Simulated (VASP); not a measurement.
# Si12CN16 (a cell with a defect) in VASP: notebook

Si12CN16 (a cell with a defect) is run at these levels: PBE, r2SCAN; tasks: single point.

Program: VASP 6.6.1. These are calculated values, not measurements. Logs are shortened: lines on timing, memory, paths and dates and some standing lists are left out, and cuts for length are marked.

**1. The cell of the first run**

The cell holds a defect, 29 atoms: a = 7.663 Å, b = 7.663 Å, c = 5.852 Å, α = 90.00°, β = 90.00°, γ = 120.00°.

**2. Single point, PBE**

Contents of INCAR:

```
ALGO     = Normal         # electronic algorithm
EDIFF    = 1E-6           # SCF threshold, eV
ENCUT    = 520            # plane-wave cutoff, eV
GGA      = PE             # functional
ISIF     = 2              # what is computed and relaxed
ISMEAR   = -1             # smearing method
LASPH    = T              # aspherical terms in the spheres
LCHARG   = F              # write CHGCAR
LREAL    = Auto         
LWAVE    = F              # write WAVECAR
NBANDS   = 86             # bands
NELM     = 100            # most SCF steps
PREC     = Accurate       # precision mode
SIGMA    = 0.01           # smearing width, eV
```

Contents of KPOINTS:

```
Automatic mesh
0
Gamma
  1 1 1
  0.25 0.25 0.25
```

Contents of POSCAR:

```
Si12CN16
1.0
    7.6633883300      0.0000000000      0.0000000000
   -3.8316941700      6.6366889800      0.0000000000
    0.0000000000      0.0000000000      5.8522780000
Si N C
12 16 1
Direct
    0.2341434373      0.8242998906      0.3781775234
    0.4073304644      0.2276333884      0.1306950900
    0.8269957188      0.5915974083      0.1282625330
    0.1779175420      0.4072997858      0.3779861449
    0.5919987603      0.7619092917      0.3738528826
    0.7713482267      0.1763846405      0.1317509182
    0.2305689061      0.8151355316      0.8772281494
    0.4041472030      0.2273244994      0.6320376441
    0.8257837130      0.5929696287      0.6277292364
    0.1523216548      0.3640812470      0.8851601035
    0.5805324707      0.7448923725      0.8717856534
    0.7593346859      0.1710920918      0.6097206934
    0.3340983825      0.6648395025      0.3763508842
    0.6668269285      0.3299012515      0.1319715160
    0.9706000757      0.6707519387      0.3792183146
    0.3027932274      0.9660103132      0.1255798170
    0.6701558189      0.6964147354      0.1249375030
    0.3255740633      0.2925968063      0.3806707405
    0.0278434419      0.3398932821      0.1425255260
    0.6911604280      0.0220001269      0.3694682652
    0.3247045846      0.6515126764      0.8751525474
    0.6645399072      0.3300418336      0.6275359783
    0.9675172152      0.6654735537      0.8776946345
    0.3089791999      0.9668411492      0.6309262820
    0.6594103597      0.6851375759      0.6214004188
    0.3527885518      0.3143572053      0.8828177677
    0.0230587333      0.3344387550      0.6210533744
    0.7380362406      0.0340933560      0.8688450890
   -0.0380868658      0.0893115531     -0.2168883638
```

Potentials or basis: VASP PAW PBE potentials, release 64 (Si, N, C).

Started as:

```sh
cat potpaw_PBE.64/Si/POTCAR potpaw_PBE.64/N/POTCAR potpaw_PBE.64/C/POTCAR > POTCAR
mpirun -np 1 vasp_std > vasp.out
```

OUTCAR:

```text
EDIFF = 1E-6
   ENCUT = 520
   GGA = PE
   ISIF = 2
   ISMEAR = -1
   LASPH = T
   LREAL = Auto
   NELM = 100
   PREC = Accurate

 ion  position               nearest neighbor table
   1  0.234  0.824  0.378-  13 1.74  16 1.75  24 1.76  15 1.76   7 2.92   7 2.93   4 3.00   5 3.01
                             2 3.05   8 3.07   3 3.08   9 3.09
   2  0.407  0.228  0.131-  26 1.73  14 1.74  16 1.75  18 1.76   8 2.92   8 2.93  10 3.00   6 3.01
                             3 3.03   1 3.05   4 3.08   7 3.12
   3  0.827  0.592  0.128-  23 1.74  17 1.75  14 1.75  15 1.75   9 2.92   9 2.93   6 2.99   2 3.03
                             7 3.06   5 3.06  11 3.07   1 3.08
   4  0.178  0.407  0.378-  19 1.70  13 1.72  18 1.75  27 1.76  10 2.90   5 2.97  10 2.98   1 3.00
                             6 3.07   2 3.08   8 3.08  12 3.10
   5  0.592  0.762  0.374-  13 1.73  25 1.74  17 1.74  20 1.74  11 2.92  11 2.94   4 2.97   1 3.01
                            12 3.06   3 3.06   9 3.07   6 3.10
   6  0.771  0.176  0.132-  14 1.72  19 1.72  20 1.73  28 1.83  12 2.80  10 2.91   3 2.99   2 3.01
                            12 3.06   4 3.07   5 3.10
   7  0.231  0.815  0.877-  21 1.73  23 1.75  24 1.76  16 1.77   1 2.92   1 2.93  11 2.99   3 3.06
                             9 3.06   8 3.10   2 3.12
   8  0.404  0.227  0.632-  26 1.74  22 1.74  24 1.75  18 1.75   2 2.92   2 2.93  12 2.96  10 3.01
                             9 3.04   1 3.07   4 3.08   7 3.10
   9  0.826  0.593  0.628-  23 1.74  25 1.74  15 1.74  22 1.76   3 2.92   3 2.93  12 3.01  11 3.02
                             8 3.04   7 3.06   5 3.07   1 3.09
  10  0.152  0.364  0.885-  19 1.74  26 1.76  27 1.79  21 1.92  29 1.96   4 2.90   6 2.91   4 2.98
                             2 3.00   8 3.01  12 3.07  11 3.12
  11  0.581  0.745  0.872-  21 1.72  25 1.73  17 1.75  28 1.92   5 2.92   5 2.94   7 2.99   9 3.02
                             3 3.07  10 3.12
  12  0.759  0.171  0.610-  22 1.71  20 1.72  27 1.77  28 1.80  29 2.19   6 2.80   8 2.96   9 3.01
                             6 3.06   5 3.06  10 3.07   4 3.10
  13  0.334  0.665  0.376-   4 1.72   5 1.73   1 1.74
  14  0.667  0.330  0.132-   6 1.72   2 1.74   3 1.75
  15  0.971  0.671  0.379-   9 1.74   3 1.75   1 1.76
  16  0.303  0.966  0.126-   2 1.75   1 1.75   7 1.77
  17  0.670  0.696  0.125-   5 1.74   3 1.75  11 1.75
  18  0.326  0.293  0.381-   4 1.75   8 1.75   2 1.76
  19  0.028  0.340  0.143-   4 1.70   6 1.72  10 1.74
  20  0.691  0.022  0.369-  12 1.72   6 1.73   5 1.74
  21  0.325  0.652  0.875-  11 1.72   7 1.73  10 1.92
  22  0.665  0.330  0.628-  12 1.71   8 1.74   9 1.76
  23  0.968  0.665  0.878-   3 1.74   9 1.74   7 1.75
  24  0.309  0.967  0.631-   8 1.75   1 1.76   7 1.76
  25  0.659  0.685  0.621-  11 1.73   5 1.74   9 1.74
  26  0.353  0.314  0.883-   2 1.73   8 1.74  10 1.76
  27  0.023  0.334  0.621-   4 1.76  12 1.77  10 1.79
  28  0.738  0.034  0.869-  29 1.63  12 1.80   6 1.83  11 1.92
  29  0.962  0.089  0.783-  28 1.63  10 1.96  12 2.19

  LATTYP: Found a hexagonal cell.
 ALAT       =     7.6633883300
 C/A-ratio  =     0.7636671597

  Lattice vectors:

 A1 = (   7.6633883300,   0.0000000000,   0.0000000000)
 A2 = (  -3.8316941700,   6.6366889800,   0.0000000000)
 A3 = (   0.0000000000,   0.0000000000,   5.8522780000)

Analysis of symmetry for initial positions (statically):
=====================================================================
 Subroutine PRICEL returns:
 Original cell was already a primitive cell.

 Routine SETGRP: Setting up the symmetry group for a
 hexagonal supercell.

 Subroutine GETGRP returns: Found  1 space group operations
 (whereof  1 operations were pure point group operations)
 out of a pool of 24 trial point group operations.

The static configuration has the point symmetry C_1 .

Analysis of symmetry for dynamics (positions and initial velocities):
=====================================================================
 Subroutine PRICEL returns:
 Original cell was already a primitive cell.

[... 44 lines left out ...]
   NELECT =     132.0000    total number of electrons
   NUPDOWN=      -1.0000    fix difference up-down
   EMIN   =  10.00;   EMAX   =-10.00  energy-range for DOS
   EFERMI =   0.00;   METHOD = LEGACY
   ISMEAR =    -1;   SIGMA  =   0.01  broadening in eV -4-tet -1-fermi 0-gaus
   EFERMI_NEDOS =   21; number of points for ismear=-14 and -15
   IALGO  =     38    algorithm
   IMIX   =      4    mixing-type and parameters
     AMIX     =   0.40;   BMIX     =  1.00
     AMIX_MAG =   1.60;   BMIX_MAG =  1.00
  volume/ion in A,a.u.               =      10.26        69.26
  Fermi-wavevector in a.u.,A,eV,Ry     =   1.248438  2.359206 21.206013  1.558598
  Thomas-Fermi vector in A             =   2.382525
   LORBIT       =      0    0 simple, 1 ext, 2 COOP (PROOUT), +10 PAW based schemes
   GGA     = PE    functional components
   LHFCALC =     F    Hartree Fock is set to
   AEXX    =    0.0000 exact exchange contribution
   IVDW    =     0    specifies the selected vdW correction
   LEPSILON=     F    determine dielectric tensor
   LRPA    =     F    only Hartree local field effects (RPA)
 non-spin polarized calculation
  energy-cutoff  :      520.00
  volume of cell :      297.64
 maximum number of plane-waves:      8005
 NGX is ok and might be reduce to    60
   NGX = 29   NGY = 29   NGZ = 21

 number of electron     131.9999999 magnetization

 Free energy of the ion-electron system (eV)
  ---------------------------------------------------
  ext. energy  EPLUGINS =         0.00000000
  ---------------------------------------------------
  free energy    TOTEN  =      -231.13162947 eV

  energy without entropy =     -231.13162947  energy(sigma->0) =     -231.13162947

 E-fermi :   8.3185     XC(G=0): -10.9291

 val. band max:        8.0648248010   @ k =  -0.2500   0.5000   0.2500
 cond. band min:      10.1582654683   @ k =   0.5000  -0.2500   0.2500
 fundamental gap:      2.0934406673
 Fermi energy:         8.3184504571

 k-point     1 :       0.2500    0.2500    0.2500
  band No.  band energies     occupation
      1     -11.3204      2.00000
      2     -10.6100      2.00000
      3     -10.2299      2.00000
      4      -9.8589      2.00000
      5      -9.5089      2.00000
      6      -9.1687      2.00000
[... 70 lines left out ...]
     77      12.8558      0.00000
     78      12.9868      0.00000
[... 403 lines left out ...]
     77      12.8271      0.00000
     78      12.9960      0.00000
 [bands above 78 left out]

------------------------ aborting loop because EDIFF is reached ----------------------------------------

  FORCE on cell =-STRESS in cart. coord.  units (eV):
  Direction    XX          YY          ZZ          XY          YZ          ZX
  --------------------------------------------------------------------------------------
  -------------------------------------------------------------------------------------
  Total        7.4158533     -3.1345035      7.4852677     -1.3389225      1.3379537      1.4567776
  in kB       39.9185233    -16.8726032     40.2921712     -7.2072366      7.2020218      7.8416342
  external PRESSURE =      21.1126971 kB  Pullay stress =       0.0000000 kB

 VOLUME and BASIS-vectors are now :
 -----------------------------------------------------------------------------
  energy-cutoff  :      520.00
  volume of cell :      297.64
      direct lattice vectors                 reciprocal lattice vectors
     7.663388330  0.000000000  0.000000000     0.130490582  0.075338772  0.000000000
    -3.831694170  6.636688980  0.000000000     0.000000000  0.150677545  0.000000000
     0.000000000  0.000000000  5.852278000     0.000000000  0.000000000  0.170873632

 POSITION                                       TOTAL-FORCE (eV/Angst)
 -----------------------------------------------------------------------------------
     -1.36413      5.47062      2.21320        -0.099487     -0.106567      0.035965
      2.24931      1.51073      0.76486        -0.037469      0.078457     -0.024749
      4.07077      3.92625      0.75063         0.059486     -0.038820     -0.015498
     -0.19720      2.70312      2.21208        -0.056205      0.018649      0.023807
      1.61731      5.05655      2.18789         0.013814     -0.070177      0.014508
      5.23529      1.17061      0.77104         0.054446      0.084635     -0.023843
[... 21 lines left out ...]
      5.52522      0.22627      5.08472        -0.178953      0.046011      0.074891
      7.02930      0.59273      4.58299         0.011551      0.030394     -0.030646
 -----------------------------------------------------------------------------------
    total drift:                                0.009041      0.009333      0.006159

  FREE ENERGIE OF THE ION-ELECTRON SYSTEM (eV)
  ---------------------------------------------------
  free  energy   TOTEN  =      -231.1316294716 eV

  energy  without entropy=     -231.1316294716  energy(sigma->0) =     -231.13162947
```

It took 5.2 min on 1 thread of Intel Xeon Platinum 8259CL at 2.50GHz (Skylake/Cascade Lake), shared host; peak memory 0.46 GiB.

What came out:

```
Free energy            : -231.1316 eV
Pressure               : 2.1 GPa
Largest force          : 0.199 eV/Å
Band gap on the k mesh : 2.09 eV
```

Forces on the atoms (eV/Å):
```
Si  -0.099 -0.107  0.036
Si  -0.037  0.078 -0.025
Si   0.059 -0.039 -0.015
Si  -0.056  0.019  0.024
Si   0.014 -0.070  0.015
Si   0.054  0.085 -0.024
Si  -0.115 -0.080  0.046
Si  -0.020  0.099 -0.024
Si   0.037 -0.049 -0.010
Si  -0.013  0.018  0.029
Si   0.035 -0.035  0.050
Si   0.137  0.082 -0.018
N   -0.003 -0.032  0.097
N    0.071  0.031 -0.055
N    0.067  0.086 -0.046
N    0.018 -0.071 -0.030
N   -0.031  0.016  0.005
N    0.032 -0.016 -0.032
N   -0.050 -0.078  0.013
N   -0.003  0.063  0.010
N   -0.022  0.018  0.139
N    0.013  0.028 -0.075
N    0.088  0.086 -0.002
N    0.030 -0.137 -0.055
N    0.020  0.034  0.003
N    0.049 -0.027 -0.006
N   -0.106 -0.078 -0.093
N   -0.179  0.046  0.075
C    0.012  0.030 -0.031
```

Stress tensor (GPa, compression positive):
```
 3.99 -0.72  0.78
-0.72 -1.69  0.72
 0.78  0.72  4.03
```

Caveat: the k points lie up to 1.07 Å⁻¹ apart.

(Part 1 of 2 ends here.)
